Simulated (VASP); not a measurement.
# CaCd2As2 (P-3m1) in VASP: single point with r2SCAN

Aim: the single point of CaCd2As2 with r2SCAN.

Everything below comes from runs of VASP 6.6.1. Logs are shortened: lines on timing, memory, paths and dates and some standing lists are left out, and cuts for length are marked.

## (1) The cell of the first run

It takes space group P-3m1 (No. 164, trigonal). The conventional cell has a = 4.407 Å, b = 4.407 Å, c = 7.194 Å, α = 90.00°, β = 90.00°, γ = 120.00°. As (site symmetry 3m) has 4 Cd at 2.71 to 2.85 Å and 3 Ca at 3.06 Å within 3.6 Å. Cd (site symmetry 3m) has 4 As at 2.71 to 2.85 Å and 3 Cd at 3.19 Å within 3.6 Å. Within 4.0 Å of Ca (site symmetry -3m) lie 6 As at 3.06 Å and 6 Cd at 3.66 Å.

## (2) Single point, r2SCAN

POSCAR

```
CaCd2As2
1.0
    4.4073771718      0.0000000000      0.0000000000
   -2.2036885859      3.8169005948      0.0000000000
    0.0000000000      0.0000000000      7.1943830067
As Cd Ca
2 2 1
Direct
    0.3333333333      0.6666666667      0.2373919984
    0.6666666667      0.3333333333      0.7626080016
    0.3333333333      0.6666666667      0.6339156734
    0.6666666667      0.3333333333      0.3660843266
    0.0000000000      0.0000000000      0.0000000000
```

INCAR.step1

```
SYSTEM = CaCd2As2
PREC = Accurate
ENCUT = 520
ISMEAR = -1
SIGMA = 0.1
LREAL = .False.
LASPH = .True.
NELM = 100
NBANDS = 30
GGA = PE
ALGO = Normal
EDIFF = 1E-4
LWAVE = .True.
LCHARG = .False.
```

INCAR.step2

```
SYSTEM = CaCd2As2
PREC = Accurate
ENCUT = 520
EDIFF = 1E-6
ISMEAR = -1
SIGMA = 0.1
LREAL = .False.
LASPH = .True.
NELM = 100
ALGO = Normal
ISIF = 2
LWAVE = .False.
LCHARG = .False.
METAGGA = R2SCAN
LMIXTAU = .True.
NBANDS = 30
ISTART = 1
```

KPOINTS

```
regular mesh
0
Gamma
  6 6 4
  0 0 0
```

Potentials or basis: VASP PAW PBE potentials, release 64 (As, Cd, Ca_sv).

The run is started by

```sh
cat potpaw_PBE.64/As/POTCAR potpaw_PBE.64/Cd/POTCAR potpaw_PBE.64/Ca_sv/POTCAR > POTCAR
cp INCAR.step1 INCAR
mpirun -np 1 vasp_std > vasp.out
cp INCAR.step2 INCAR
mpirun -np 1 vasp_std > vasp.out
```

OUTCAR:

```text
SYSTEM = CaCd2As2
   PREC = Accurate
   ENCUT = 520
   EDIFF = 1E-6
   ISMEAR = -1
   LREAL = .False.
   LASPH = .True.
   NELM = 100
   ISIF = 2
   METAGGA = R2SCAN
   ISTART = 1

 ion  position               nearest neighbor table
   1  0.333  0.667  0.237-   4 2.71   4 2.71   4 2.71   3 2.85
   2  0.667  0.333  0.763-   3 2.71   3 2.71   3 2.71   4 2.85
   3  0.333  0.667  0.634-   2 2.71   2 2.71   2 2.71   1 2.85   4 3.19   4 3.19   4 3.19
   4  0.667  0.333  0.366-   1 2.71   1 2.71   1 2.71   2 2.85   3 3.19   3 3.19   3 3.19
   5  0.000  0.000  0.000-

  LATTYP: Found a hexagonal cell.
 ALAT       =     4.4073771718
 C/A-ratio  =     1.6323501997

  Lattice vectors:

 A1 = (   4.4073771718,   0.0000000000,   0.0000000000)
 A2 = (  -2.2036885859,   3.8169005948,   0.0000000000)
 A3 = (   0.0000000000,   0.0000000000,   7.1943830067)

Analysis of symmetry for initial positions (statically):
=====================================================================
 Subroutine PRICEL returns:
 Original cell was already a primitive cell.

 Routine SETGRP: Setting up the symmetry group for a
 hexagonal supercell.

 Subroutine GETGRP returns: Found 12 space group operations
 (whereof 12 operations were pure point group operations)
 out of a pool of 24 trial point group operations.

The static configuration has the point symmetry D_3d.

Analysis of symmetry for dynamics (positions and initial velocities):
=====================================================================
 Subroutine PRICEL returns:
 Original cell was already a primitive cell.

 Routine SETGRP: Setting up the symmetry group for a
 hexagonal supercell.

 Subroutine GETGRP returns: Found 12 space group operations
 (whereof 12 operations were pure point group operations)
 out of a pool of 24 trial point group operations.

The dynamic configuration has the point symmetry D_3d.

 Subroutine INISYM returns: Found 12 space group operations
 (whereof 12 operations are pure point group operations),
 and found     1 'primitive' translations

----------------------------------------------------------------------------------------

                                     Primitive cell

  volume of cell :     121.0277

  direct lattice vectors                    reciprocal lattice vectors
     4.407377172  0.000000000  0.000000000     0.226892313  0.130996338  0.000000000
    -2.203688586  3.816900595  0.000000000     0.000000000  0.261992676  0.000000000
     0.000000000  0.000000000  7.194383007     0.000000000  0.000000000  0.138997326

  length of vectors
     4.407377172  4.407377172  7.194383007     0.261992676  0.261992676  0.138997326

  position of ions in fractional coordinates (direct lattice)
     0.333333333  0.666666667  0.237391998
     0.666666667  0.333333333  0.762608002
     0.333333333  0.666666667  0.633915673
     0.666666667  0.333333333  0.366084327
     0.000000000  0.000000000  0.000000000

  ion indices of the primitive-cell ions
   primitive index   ion index
                 1           1
                 2           2
                 3           3
                 4           4
                 5           5

----------------------------------------------------------------------------------------

 KPOINTS: regular mesh

Automatic generation of k-mesh.
 Grid dimensions read from file:
 generate k-points for:    6    6    4

 Generating k-lattice:

  Cartesian coordinates                     Fractional coordinates (reciprocal lattice)
     0.037815385  0.021832723  0.000000000     0.166666667  0.000000000  0.000000000
     0.000000000  0.043665446  0.000000000     0.000000000  0.166666667  0.000000000
     0.000000000  0.000000000  0.034749331     0.000000000  0.000000000  0.250000000

  Length of vectors
     0.043665446  0.043665446  0.034749331

  Shift w.r.t. Gamma in fractional coordinates (k-lattice)
     0.000000000  0.000000000  0.000000000

 Subroutine IBZKPT returns following result:
 ===========================================

 Found     24 irreducible k-points:

 Following reciprocal coordinates:
            Coordinates               Weight
  0.000000  0.000000  0.000000      1.000000
  0.166667 -0.000000  0.000000      6.000000
  0.333333 -0.000000  0.000000      6.000000
  0.500000 -0.000000  0.000000      3.000000
  0.166667  0.166667  0.000000      6.000000
  0.333333  0.166667  0.000000     12.000000
[... 16 lines left out ...]
  0.333333  0.166667  0.500000     12.000000
  0.333333  0.333333  0.500000      2.000000
   k-points           NKPTS =     24   k-points in BZ     NKDIM =     24   number of bands    NBANDS=     30
   number of dos      NEDOS =    301   number of ions     NIONS =      5
   total plane-waves  NPLWV =  69984
   dimension x,y,z NGX =    36 NGY =   36 NGZ =   54
   dimension x,y,z NGXF=    72 NGYF=   72 NGZF=  108
   ions per type =               2   2   1
   NGX,Y,Z   is equivalent  to a cutoff of  13.58, 13.58, 12.48 a.u.
   NGXF,Y,Z  is equivalent  to a cutoff of  27.16, 27.16, 24.96 a.u.
 SYSTEM =  CaCd2As2
   PREC   = accura    normal or accurate (medium, high low for compatibility)
   ISTART =      1    job   : 0-new  1-cont  2-samecut
   ICHARG =      0    charge: 1-file 2-atom 10-const
   ISPIN  =      1    spin polarized calculation?
   LNONCOLLINEAR =      F non collinear calculations
   LSORBIT =      F    spin-orbit coupling
   LASPH  =      T    aspherical Exc in radial PAW
   ENCUT  =  520.0 eV  38.22 Ry    6.18 a.u.   8.19  8.19 13.38*2*pi/ulx,y,z
   NELM   =    100;   NELMIN=  2; NELMDL=  0     # of ELM steps
   EDIFF  = 0.1E-05   stopping-criterion for ELM
   LREAL  =      F    real-space projection
   EDIFFG = 0.1E-04   stopping-criterion for IOM
   NSW    =      0    number of steps for IOM
   IBRION =     -1    ionic relax: 0-MD 1-quasi-New 2-CG
   NFREE  =      0    steps in history (QN), initial steepest desc. (CG)
   ISIF   =      2    stress and relaxation
   ISYM   =      2    0-nonsym 1-usesym 2-fastsym
   POTIM  = 0.5000    time-step for ionic-motion
   TEBEG  =    0.0;   TEEND  =   0.0 temperature during run
   PSTRESS=    0.0 pullay stress
   NELECT =      44.0000    total number of electrons
   NUPDOWN=      -1.0000    fix difference up-down
   EMIN   =  10.00;   EMAX   =-10.00  energy-range for DOS
   EFERMI =   0.00;   METHOD = LEGACY
   ISMEAR =    -1;   SIGMA  =   0.10  broadening in eV -4-tet -1-fermi 0-gaus
   EFERMI_NEDOS =   21; number of points for ismear=-14 and -15
   IALGO  =     38    algorithm
   IMIX   =      4    mixing-type and parameters
     AMIX     =   0.40;   BMIX     =  1.00
     AMIX_MAG =   1.60;   BMIX_MAG =  1.00
  volume/ion in A,a.u.               =      24.21       163.35
  Fermi-wavevector in a.u.,A,eV,Ry     =   1.168416  2.207986 18.574620  1.365196
  Thomas-Fermi vector in A             =   2.304903
   LORBIT       =      0    0 simple, 1 ext, 2 COOP (PROOUT), +10 PAW based schemes
   METAGGA = R2SCAN    functional components
   LHFCALC =     F    Hartree Fock is set to
   AEXX    =    0.0000 exact exchange contribution
   IVDW    =     0    specifies the selected vdW correction
   LEPSILON=     F    determine dielectric tensor
   LRPA    =     F    only Hartree local field effects (RPA)
 non-spin polarized calculation
  energy-cutoff  :      520.00
  volume of cell :      121.03
 maximum number of plane-waves:      3285
 NGX is ok and might be reduce to    36
   NGX = 17   NGY = 17   NGZ = 27

 number of electron      44.0000007 magnetization

 Free energy of the ion-electron system (eV)
  ---------------------------------------------------
  ext. energy  EPLUGINS =         0.00000000
  ---------------------------------------------------
  free energy    TOTEN  =       -80.33341180 eV

  energy without entropy =      -80.33275555  energy(sigma->0) =      -80.33308367

 E-fermi :   3.4990     XC(G=0): -10.2612

 val. band max:        3.0754787567   @ k =   0.0000   0.0000   0.0000
 cond. band min:       3.8438106565   @ k =   0.0000   0.0000   0.0000
 fundamental gap:      0.7683318998
 Fermi energy:         3.4990177431

 k-point     1 :       0.0000    0.0000    0.0000
  band No.  band energies     occupation
      1     -39.7877      2.00000
      2     -19.9602      2.00000
      3     -19.8997      2.00000
      4     -19.8997      2.00000
      5      -8.7926      2.00000
      6      -8.1974      2.00000
[... 22 lines left out ...]
     29       7.0631      0.00000
     30       8.0189      0.00000

 k-point     2 :       0.1667   -0.0000    0.0000
  band No.  band energies     occupation
      1     -39.7872      2.00000
      2     -19.9575      2.00000
      3     -19.9107      2.00000
      4     -19.9020      2.00000
      5      -8.6560      2.00000
      6      -8.1703      2.00000
[... 22 lines left out ...]
     29       6.9067      0.00000
     30       8.2269      0.00000

 k-point     3 :       0.3333   -0.0000    0.0000
  band No.  band energies     occupation
      1     -39.7861      2.00000
      2     -19.9521      2.00000
      3     -19.9324      2.00000
      4     -19.9068      2.00000
      5      -8.3709      2.00000
      6      -8.1345      2.00000
[... 22 lines left out ...]
     29       7.7188      0.00000
     30       8.3563      0.00000

 k-point     4 :       0.5000   -0.0000    0.0000
  band No.  band energies     occupation
      1     -39.7856      2.00000
      2     -19.9500      2.00000
      3     -19.9426      2.00000
      4     -19.9091      2.00000
      5      -8.1937      2.00000
      6      -8.1589      2.00000
[... 616 lines left out ...]
     29       7.6695      0.00000
     30       8.0075      0.00000

 k-point    23 :       0.3333    0.1667    0.5000
  band No.  band energies     occupation
      1     -39.7856      2.00000
      2     -19.9494      2.00000
      3     -19.9374      2.00000
      4     -19.9149      2.00000
      5      -8.1754      2.00000
      6      -8.1437      2.00000
[... 22 lines left out ...]
     29       7.7986      0.00000
     30       8.5258      0.00000

 k-point    24 :       0.3333    0.3333    0.5000
  band No.  band energies     occupation
      1     -39.7854      2.00000
      2     -19.9479      2.00000
      3     -19.9296      2.00000
      4     -19.9295      2.00000
      5      -8.1248      2.00000
      6      -8.1248      2.00000
[... 22 lines left out ...]
     29       8.1328      0.00000
     30       8.1328      0.00000

------------------------ aborting loop because EDIFF is reached ----------------------------------------

  FORCE on cell =-STRESS in cart. coord.  units (eV):
  Direction    XX          YY          ZZ          XY          YZ          ZX
  --------------------------------------------------------------------------------------
  -------------------------------------------------------------------------------------
  Total        0.2434967      0.2434967      0.2058096      0.0000000      0.0000000      0.0000000
  in kB        3.2234363      3.2234363      2.7245295      0.0000000      0.0000000      0.0000000
  external PRESSURE =       3.0571340 kB  Pullay stress =       0.0000000 kB

 VOLUME and BASIS-vectors are now :
 -----------------------------------------------------------------------------
  energy-cutoff  :      520.00
  volume of cell :      121.03
      direct lattice vectors                 reciprocal lattice vectors
     4.407377172  0.000000000  0.000000000     0.226892313  0.130996338  0.000000000
    -2.203688586  3.816900595  0.000000000     0.000000000  0.261992676  0.000000000
     0.000000000  0.000000000  7.194383007     0.000000000  0.000000000  0.138997326

 POSITION                                       TOTAL-FORCE (eV/Angst)
 -----------------------------------------------------------------------------------
     -0.00000      2.54460      1.70789        -0.000000      0.000000     -0.020228
      2.20369      1.27230      5.48649        -0.000000     -0.000000      0.020228
     -0.00000      2.54460      4.56063        -0.000000      0.000000     -0.005466
      2.20369      1.27230      2.63375         0.000000     -0.000000      0.005466
      0.00000      0.00000      0.00000        -0.000000      0.000000     -0.000000
 -----------------------------------------------------------------------------------
    total drift:                                0.000000      0.000000      0.000000

  FREE ENERGIE OF THE ION-ELECTRON SYSTEM (eV)
  ---------------------------------------------------
  free  energy   TOTEN  =       -80.3334118020 eV

  energy  without entropy=      -80.3327555456  energy(sigma->0) =      -80.33308367
```

Run time: 6.4 min. Hardware: 1 thread of Oxide Virtual Turin-like, shared host; peak memory 0.3 GiB.

Results:

```
Free energy            : -80.3334 eV
Pressure               : 0.3 GPa
Largest force          : 0.020 eV/Å
Band gap on the k mesh : 0.77 eV, direct
```

Forces in eV/Å, atoms in the order of the input:
```
As   0.000  0.000 -0.020
As   0.000  0.000  0.020
Cd   0.000  0.000 -0.005
Cd   0.000  0.000  0.005
Ca   0.000  0.000  0.000
```

Caveat: the PAW data sets were made with another functional, which shifts forces and pressure a little. A k mesh can miss the band edges.
